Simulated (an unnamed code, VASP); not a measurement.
# Cross-check of ZrS2 between VASP and the unnamed code

Aim: how closely do two programs agree when they are given the same cell, functional and k mesh? The cell comes out of the VASP series on this material, whose earlier steps may have relaxed, scaled or displaced it; both programs get it as it stands.

Method: plane waves, with VASP 6.6.1 beside it; relaxation of cell and atoms at LDA and relaxation of cell and atoms at PBE, in the unnamed code.

**1. Starting point**

It takes space group P-3m1 (No. 164, trigonal). The conventional cell has a = 3.595 Å, b = 3.595 Å, c = 5.648 Å, α = 90.00°, β = 90.00°, γ = 120.00°. Nearest to Zr lie 6 S at 2.53 Å. Nearest to S lie 3 Zr at 2.53 Å. Farther neighbours and most contacts between anions are not listed.

**2. The unnamed code: relaxation of cell and atoms, LDA**

The unnamed code runs on its default PAW (the set named soft_2) files.

The relaxed volume is the usual yardstick between codes: its relative difference is about their pressure difference at one cell divided by the bulk modulus.

Contents of input.yaml:

```yaml
crystal:
  lattice:
    - [3.5953667038, 0.0, 0.0]
    - [-1.7976833519, 3.1136789014, 0.0]
    - [0.0, 0.0, 5.6476398303]
  atoms:
    - { symbol: Zr, position: [0.0, 0.0, 0.0] }
    - { symbol: S, position: [0.3333333333, 0.6666666667, 0.2572637405] }
    - { symbol: S, position: [0.6666666667, 0.3333333333, 0.7427362595] }
hamiltonian:
  xc: lda
  pseudopotentials: { kind: paw }
kpoints:
  mp_grid: { grid: [10, 10, 6] }
scf:
  occupations: { method: gaussian, width: 0.03 }
relax:
  f_tol: 0.01
  max_steps: 60
  cell: { stress_tol: 0.05 }
output:
  forces: true
  stress: true
```

Started as:

```
$ dft run input.yaml --threads 4 --pin off --max-ram 9216MiB --backend cpu --events-out ev --progress --plain --runs-dir out
```

Numbers of over 12 decimals in the logs are rounded to 6 here.

Log:

```text
Engine: dft, aarch64-unknown-linux-gnu
Pseudopotentials: kind: paw
Pseudopotential: Zr, paw, valence charge 12, recommended cutoff 420 eV (normal), Zr.paw
Pseudopotential: S, paw, valence charge 6, recommended cutoff 420 eV (normal), S.paw
Functional definition: SPW92
  exchange = slater_x
  correlation = pw_c
Crystal: 3 atoms, lattice volume = 63.224 Å³
Basis set: ecut = 420 eV, 1231 PW (Γ)
Bands: 16, of which v1, the nominal top of the filled ones, is band 12 counted from 1 (11 counted from 0)
Symmetry: 12 space group operations
Space group: P-3m1 (ITA 164), of the structure as read, at distance tolerance 4.0e-5 Å
k-points: 72 of 600
Non-local potential: Zr, projectors of the file, l = 0: 3, l = 1: 2, l = 2: 2, l = 3: 2
Non-local potential: S, projectors of the file, l = 0: 2, l = 1: 2, l = 2: 2
PAW form: soft (Blöchl's): semilocal exchange-correlation on the pseudo side does not see the compensation charge
PAW frozen core: Zr, regenerated for the run's functional, and the local potential with it (the file was generated under x = pbe(κ = 0.804, μ = 0.219515), c = pbe(β = 0.066725))
PAW frozen core: S, regenerated for the run's functional, and the local potential with it (the file was generated under x = pbe(κ = 0.804, μ = 0.219515), c = pbe(β = 0.066725))
PAW one-centre angular grid: Zr, 590 points (default); XC on 64 Gauss nodes
PAW one-centre angular grid: S, 110 points (default); XC on 64 Gauss nodes
Initial density: superposition of atomic densities (neutral atoms: chi_scale 0, normalization atom), corrected by the library's trained network
Initial wavefunctions: pseudopotential atomic-orbital guess
Functional: x = slater, c = lda
SCF iter   1: F=—  HF=-5821.283548 eV  |F-HF|=—  |Δ(HF+E_count)|=         —  Δρ=6.63e-3  dr2=4.02e-2  ethr=1.77e-3  ⟨swp⟩=5.8  Hψ=6444  notcnv=0
preconditioner: auto → Resta (q_TF=auto, 2.322 Å⁻¹)  ε∞=6.6  [insulator: Δε(μ)=0.376 eV  Ē_g=7.881 eV  σ=0.030 eV  W_gap=1.00  n_scr=22 (ndim 8)  ℏωp=18.7 eV  f_vac=0.007  D(μ)=0.00/eV (n_scr^D=0)  ε∞_Penn≈6.6]
SCF iter   2: F=—  HF=-5821.276312 eV  |F-HF|=—  |Δ(HF+E_count)|=   7.24e-3  Δρ=2.97e-3  dr2=2.75e-3  ethr=1.68e-4  ⟨swp⟩=2.0  Hψ=2002  notcnv=0
SCF iter   3: F=—  HF=-5821.275845 eV  |F-HF|=—  |Δ(HF+E_count)|=   4.67e-4  Δρ=1.31e-3  dr2=6.84e-4  ethr=1.15e-5  ⟨swp⟩=1.0  Hψ=1152  notcnv=0
SCF iter   4: F=—  HF=-5821.275751 eV  |F-HF|=—  |Δ(HF+E_count)|=   9.38e-5  Δρ=1.40e-4  dr2=2.28e-5  ethr=2.85e-6  ⟨swp⟩=1.7  Hψ=1465  notcnv=0
SCF iter   5: F=—  HF=-5821.275752 eV  |F-HF|=—  |Δ(HF+E_count)|=   8.27e-7  Δρ=3.72e-5  dr2=1.03e-6  ethr=9.48e-8  ⟨swp⟩=2.5  Hψ=1773  notcnv=0
SCF iter   6: F=-5821.275752 eV  HF=-5821.275752 eV  |F-HF|=6.49e-9  |Δ(HF+E_count)|=   4.18e-7  Δρ=5.36e-6  dr2=2.39e-8  ethr=4.17e-10  ⟨swp⟩=5.0  Hψ=4322  notcnv=0
SCF 1 converged in 6 iterations: F = -5821.275752 eV  dr2 = 2.39e-8
  greatest PAW one-centre occupation: 0.997 electrons in one spin orbital (limit 2), on the Zr atom at site 0 (counted from 0), in its partial waves of l = 0
relax step   1: F+E_penalty+E_count = -5821.27575199 eV  Δ(F+E_penalty+E_count) = +0.000e0 eV  max|allowed force component| = 1.783e-2 eV/Å  Δτ_max = 0.0000 Å  P = -0.071 GPa  Ω = 63.224 Å³  (6 SCF iters, dr2 threshold 1.00e-7 eV, accepted)
[...]
relax step   2: F+E_penalty+E_count = -5821.27571761 eV  Δ(F+E_penalty+E_count) = +3.438e-5 eV  max|allowed force component| = 2.248e-2 eV/Å  Δτ_max = 0.0056 Å  P = +0.062 GPa  Ω = 63.353 Å³  energy of the carried Pulay correction = -1.561e-5 eV  (5 SCF iters, dr2 threshold 1.99e-8 eV, rejected (line search))
[...]
relax step   3: F+E_penalty+E_count = -5821.27577993 eV  Δ(F+E_penalty+E_count) = -2.794e-5 eV  max|allowed force component| = 4.884e-4 eV/Å  Δτ_max = 0.0023 Å  P = -0.001 GPa  Ω = 63.269 Å³  energy of the carried Pulay correction = -5.462e-6 eV  (7 SCF iters, accepted)
[...]
relax step   4: F+E_penalty+E_count = -5821.27578665 eV  Δ(F+E_penalty+E_count) = -6.719e-6 eV  max|allowed force component| = 4.888e-4 eV/Å  Δτ_max = 0.0000 Å  P = -0.001 GPa  Ω = 63.269 Å³  stress off target by 6.20e-3 GPa  SCF on the basis re-selected at this cell (its energy is not comparable with the rows above)  (3 SCF iters)
basis re-selected at this cell: Δ(F+E_penalty+E_count) = -6.719e-6 eV, ΔP = +0.000 GPa vs the last step (what re-selecting the basis moved, of the pressure what is left beyond the Pulay correction that the steps carried, after the strain that the cell walked since its last selection, with what the two solves' SCF thresholds leave and, on support functions, any second-order correction that the steps lacked; it is no m [...]
SCF converged after 3 iterations
Free energy (F): -5821.275787 eV
Harris-Foulkes:  -5821.275787 eV  (|F-HF|=5.46e-12)
Internal energy: -5821.275787 eV  (E = F + TS)
E sigma→0 (E₀):  -5821.275787 eV
Fermi energy:    8.299543 eV
--- Per-component energies (eV) ---
  E_band       = -146.573467
  E_kinetic    = 549.928690
  E_local      = -1204.001839  (includes V_loc(G=0)·N_el)
  E_nonlocal   = 141.060213
  E_hartree    = 414.164040
  E_xc         = -354.624693
  E_vxc        = -368.146388  (∫ρ·V_xc dr)
  E_paw        = -3986.196588  (= ΣΔE_a)
  E_vpaw       = -93.742240  (= ΣTr[D̂ρ^β])
  E_aug_tail   = 0.000025  (compensation charges beyond the density's cutoff)
  E_ewald      = -1382.282431
  E_core_change = 0.676796  (= ΣΔE_core)
  E_smearing   = -0.000000  (= −TS)
  E_closure    = 0.000000  (closes the sum)
  Σ components = -5821.275787   (vs F -5821.275787, Δ=0.00e0)
--- Forces (eV/Å), atoms counted from 1 ---
  atom   1  Zr     0.00000000    -0.00000000     0.00000000
  atom   2  S     -0.00000000    -0.00000000    -0.00048883
  atom   3  S     -0.00000000     0.00000000     0.00048883
  max |Σ_I F_I| component: 3.70e-17 eV/Å
--- Stress (GPa, compression-positive) ---
       -0.003953       0.000000       0.000000
        0.000000      -0.003953       0.000000
        0.000000       0.000000       0.006198
  P = ⅓ Tr σ = -0.0006 GPa (-0.006 kbar)
--- Relaxed structure (3 steps of the walk, 2 accepted, 1 SCFs on fresh bases) ---
  F+E_penalty+E_count = -5821.27578665 eV   max|allowed force component| = 4.888e-4 eV/Å   (the final SCF, on the basis selected at the relaxed cell)
  cell:  # Å, volume = 63.2692 Å³
    - [3.595406, 0.0, 1.8612351772692934e-19]
    - [-1.797703, 3.113713, 0]
    - [2.9236477908111865e-19, 0.0, 5.651528]
  atoms:
    - { symbol: Zr, position: [0, 0, 0.0] }
    - { symbol: S, position: [0.333333, 0.666667, 0.256852] }
    - { symbol: S, position: [0.666667, 0.333333, 0.743148] }
```

The job ended after 3.8 s (4 threads of Arm Neoverse V2, shared host; peak memory 0.39 GiB; 12 s of CPU time).

**3. VASP: relaxation of cell and atoms, LDA**

The same cell, functional (in two slightly different forms), mesh and smearing now go to VASP, with its own data sets and cutoff.

Lines of VASP's logs that name or quote its potential files are left out.

Contents of INCAR:

```
SYSTEM = ZrS2
PREC = Accurate
ENCUT = 450
EDIFF = 1E-07
NELM = 100
ISMEAR = 0
SIGMA = 0.03
LREAL = .FALSE.
ALGO = Normal
GGA = CA
NBANDS = 18
LORBIT = 11
LWAVE = .FALSE.
LCHARG = .FALSE.
KPAR = 2
IBRION = 2
NSW = 50
ISIF = 3
EDIFFG = -0.002
```

Contents of POSCAR:

```
ZrS2
1.0
    3.5953667038      0.0000000000      0.0000000000
   -1.7976833519      3.1136789014      0.0000000000
    0.0000000000      0.0000000000      5.6476398303
Zr S
1 2
Direct
    0.0000000000      0.0000000000      0.0000000000
    0.3333333333      0.6666666667      0.2572637405
    0.6666666667      0.3333333333      0.7427362595
```

Contents of KPOINTS:

```
Automatic mesh
0
Gamma
10 10 6
0 0 0
```

The projector-augmented-wave data sets are Zr_sv and S (LDA family, release 64).

Started as:

```
$ mpirun -np 2 vasp_std
```

Log:

```text
[banner, memory and clock lines left out]
running    2 mpi-ranks, on    1 nodes
 distrk:  each k-point on    1 cores,    2 groups
 distr:  one band on    1 cores,    1 groups

 POSCAR found type information on POSCAR ZrS
 POSCAR found :  2 types and       3 ions
 LDA part: xc-table for (Slater(with rela. corr.)+CA(PZ))
 , standard interpolation
 POSCAR, INCAR and KPOINTS ok, starting setup
 FFT: planning ... GRIDC
 FFT: planning ... GRID_SOFT
 FFT: planning ... GRID
 WAVECAR not read
 entering main loop
       N       E                     dE             d eps       ncg     rms          rms(c)
DAV:   1     0.149583726782E+03    0.14958E+03   -0.11282E+04  2592   0.111E+03
DAV:   2    -0.168789640672E+02   -0.16646E+03   -0.16354E+03  3338   0.276E+02
DAV:   3    -0.251623304978E+02   -0.82834E+01   -0.82512E+01  4286   0.567E+01
DAV:   4    -0.253280759966E+02   -0.16575E+00   -0.16559E+00  3662   0.724E+00
DAV:   5    -0.253328934217E+02   -0.48174E-02   -0.48167E-02  3978   0.101E+00    0.176E+01
DAV:   6    -0.234942778162E+02    0.18386E+01   -0.62184E+00  2978   0.141E+01    0.845E+00
DAV:   7    -0.234051906723E+02    0.89087E-01   -0.58366E-01  3742   0.425E+00    0.388E+00
DAV:   8    -0.233991836288E+02    0.60070E-02   -0.81946E-02  3414   0.167E+00    0.717E-01
DAV:   9    -0.233975581104E+02    0.16255E-02   -0.97327E-03  2918   0.682E-01    0.446E-01
DAV:  10    -0.233976415813E+02   -0.83471E-04   -0.18599E-03  3464   0.321E-01    0.310E-01
DAV:  11    -0.233975781519E+02    0.63429E-04   -0.13769E-04  3304   0.945E-02    0.597E-02
DAV:  12    -0.233975794127E+02   -0.12608E-05   -0.28324E-05  3138   0.335E-02    0.253E-02
DAV:  13    -0.233975779706E+02    0.14421E-05   -0.65181E-06  2932   0.144E-02    0.765E-03
DAV:  14    -0.233975779809E+02   -0.10332E-07   -0.26385E-07  3072   0.297E-03
   1 F= -.23397578E+02 E0= -.23397578E+02  d E =-.233976E+02
 curvature:   0.00 expect dE= 0.000E+00 dE for cont linesearch  0.000E+00
 trial: gam= 0.00000 g(F)=  0.448E-06 g(S)=  0.118E-05 ort = 0.000E+00 (trialstep = 0.100E+01)
 search vector abs. value=  0.163E-05
 bond charge predicted
       N       E                     dE             d eps       ncg     rms          rms(c)
DAV:   1    -0.233975845201E+02   -0.65495E-05   -0.23031E-04  2986   0.129E-01    0.285E-02
DAV:   2    -0.233975791441E+02    0.53760E-05   -0.16810E-05  3036   0.359E-02    0.937E-03
DAV:   3    -0.233975778181E+02    0.13260E-05   -0.52311E-06  3914   0.145E-02    0.339E-03
DAV:   4    -0.233975778956E+02   -0.77561E-07   -0.26363E-07  3100   0.300E-03
   2 F= -.23397578E+02 E0= -.23397578E+02  d E =0.853029E-07
 trial-energy change:    0.000000  1 .order   -0.000000   -0.000002    0.000001
 step:   0.3994(harm=  0.6221)  dis= 0.00004  next Energy=   -23.397578 (dE=-0.299E-06)
 bond charge predicted
       N       E                     dE             d eps       ncg     rms          rms(c)
DAV:   1    -0.233975807083E+02   -0.28903E-05   -0.85767E-05  2920   0.777E-02    0.178E-02
DAV:   2    -0.233975788734E+02    0.18349E-05   -0.62501E-06  3022   0.217E-02    0.618E-03
DAV:   3    -0.233975783666E+02    0.50680E-06   -0.17555E-06  3776   0.865E-03    0.172E-03
DAV:   4    -0.233975783817E+02   -0.15103E-07   -0.70953E-08  1812   0.180E-03
   3 F= -.23397578E+02 E0= -.23397578E+02  d E =-.400787E-06
 curvature:  -0.20 expect dE=-0.393E-07 dE for cont linesearch -0.285E-08
 trial: gam= 0.21191 g(F)=  0.174E-07 g(S)=  0.176E-06 ort =-0.151E-06 (trialstep = 0.880E+00)
 search vector abs. value=  0.203E-06
 reached required accuracy - stopping structural energy minimisation
```

From OUTCAR (step 3):

```text
ion  position               nearest neighbor table
   1  0.000  0.000  0.000-   2 2.53   3 2.53   2 2.53   3 2.53   3 2.53   2 2.53
   2  0.333  0.667  0.257-   1 2.53   1 2.53   1 2.53
   3  0.667  0.333  0.743-   1 2.53   1 2.53   1 2.53

  LATTYP: Found a hexagonal cell.
 ALAT       =     3.5953667038
 C/A-ratio  =     1.5708105169

 Subroutine GETGRP returns: Found 12 space group operations
 (whereof 12 operations were pure point group operations)

The static configuration has the point symmetry D_3d.

 Found     72 irreducible k-points:

   k-points           NKPTS =     72   k-points in BZ     NKDIM =     72   number of bands    NBANDS=     18

   dimension x,y,z NGX =    28 NGY =   28 NGZ =   40
   dimension x,y,z NGXF=    56 NGYF=   56 NGZF=   80

   ENCUT  =  450.0 eV  33.07 Ry    5.75 a.u.   6.22  6.22  9.77*2*pi/ulx,y,z

   NELECT =      24.0000    total number of electrons

 k-points in reciprocal lattice and weights: Automatic mesh
   0.00000000  0.00000000  0.00000000       0.002
   0.10000000  0.00000000  0.00000000       0.010
   0.20000000  0.00000000  0.00000000       0.010
   0.30000000  0.00000000  0.00000000       0.010
   0.40000000  0.00000000  0.00000000       0.010
   0.50000000  0.00000000  0.00000000       0.005
   0.10000000  0.10000000  0.00000000       0.010
   0.20000000  0.10000000  0.00000000       0.020
   0.30000000  0.10000000  0.00000000       0.020
[...]
0.40000000  0.20000000  0.50000000       0.010
   0.30000000  0.30000000  0.50000000       0.010

 average (electrostatic) potential at core
       1 -78.0794       2 -85.6822       3 -85.6822

 E-fermi :   5.7106

 k-point     1 :       0.0000    0.0000    0.0000
  band No.  band energies     occupation
    ...
      8       2.4451      2.00000
      9       2.4451      2.00000
     10       5.2979      2.00000
     11       5.2979      2.00000
     12       5.5392      2.00000
     13       6.8295      0.00000
     14       6.8295      0.00000
     15       7.5091      0.00000
     16      10.1758      0.00000
     17      10.1758      0.00000
    ...

 k-point     2 :       0.1000    0.0000    0.0000
  band No.  band energies     occupation
    ...
      8       2.3437      2.00000
      9       2.5135      2.00000
     10       4.5637      2.00000
     11       4.9671      2.00000
     12       5.4935      2.00000
     13       6.9091      0.00000
     14       7.1941      0.00000
     15       7.6326      0.00000
     16       9.9095      0.00000
     17      10.1746      0.00000
    ...

 k-point     3 :       0.2000    0.0000    0.0000
  band No.  band energies     occupation
    ...
      8       2.1798      2.00000
      9       2.6715      2.00000
     10       3.2675      2.00000
     11       4.4563      2.00000
     12       5.1272      2.00000
     13       6.7369      0.00000
     14       7.7667      0.00000
     15       8.0100      0.00000
     16      10.1388      0.00000
     17      10.3239      0.00000
    ...

  Total       -0.0023397     -0.0023397      0.0000527      0.0000000      0.0000000      0.0000000
  in kB       -0.0592848     -0.0592848      0.0013359      0.0000000      0.0000000      0.0000000
  external PRESSURE =      -0.0390779 kB  Pullay stress =       0.0000000 kB

  energy-cutoff  :      450.00
  volume of cell :       63.23
      direct lattice vectors                 reciprocal lattice vectors
     3.595442048 -0.000000000 -0.000000000     0.278129917  0.160578383 -0.000000000
    -1.797721024  3.113744152  0.000000000     0.000000000  0.321156765 -0.000000000
     0.000000000  0.000000000  5.647901363     0.000000000 -0.000000000  0.177056916

 POSITION                                       TOTAL-FORCE (eV/Angst)
 -----------------------------------------------------------------------------------
      0.00000      0.00000      0.00000        -0.000000      0.000000      0.000000
     -0.00000      2.07583      1.45304         0.000000      0.000000      0.000425
      1.79772      1.03791      4.19486        -0.000000     -0.000000     -0.000425
 -----------------------------------------------------------------------------------
    total drift:                               -0.000000     -0.000000     -0.000000

  FREE ENERGIE OF THE ION-ELECTRON SYSTEM (eV)
  ---------------------------------------------------
  free  energy   TOTEN  =       -23.3975783817 eV

  energy  without entropy=      -23.3975783817  energy(sigma->0) =      -23.39757838

 reached required accuracy - stopping structural energy minimisation

 total charge
# of ion       s       p       d       tot
------------------------------------------
    1        2.181   6.030   1.525   9.736
    2        1.346   2.404   0.000   3.750
    3        1.346   2.404   0.000   3.750
--------------------------------------------------
tot          4.873  10.839   1.525  17.237

[... 3 further parts left out ...]
```

The gap is read on the k-mesh alone, so it is an upper bound where the band edges lie off the mesh. The run keeps the 12 symmetry operations of its start, so it cannot find a distortion of lower symmetry.

**4. Side by side**

Known differences besides the PAW data sets themselves: the two LDA forms differ slightly; both relaxations stop at a tolerance, which leaves soft axes loose, and VASP keeps its plane-wave basis; the cutoff is 420 eV in the unnamed code and 450 eV in VASP; the unnamed code makes its cores anew for this functional, VASP keeps those of its LDA data sets; the unnamed code adds a Pulay correction to the stress that steers its cell, VASP none. Total energies have different zeros and are not compared.

Both answers:

| quantity | unnamed code | VASP | difference |
| --- | --- | --- | --- |
| volume (Å³) | 63.27 | 63.23 | +0.06 % |
| edge a after relaxation, in the typed setting (Å) | 3.595 | 3.595 | +0.00 % |
| edge c after relaxation, in the typed setting (Å) | 5.652 | 5.648 | +0.06 % |

The walks stopped with 0.00 GPa left in the unnamed code and 0.00 GPa in VASP; each walk ends within a tolerance, so the volume difference is uncertain by about these residues over the bulk modulus, most in soft cells.

(Part 1 of 2 ends here.)

[Lines on the potential files, build, host, timing and source positions are cut from VASP's logs without a mark.]

[Logs are printed without paths, hosts, clocks, repeated set-up lines and the standing remarks that a program may print on its own settings, such as how far it seeks lower states.]

[Hosts, paths, dates, database ids (printed as entryN), source tags and the programs' standing remarks are cut or masked in the printed files.]
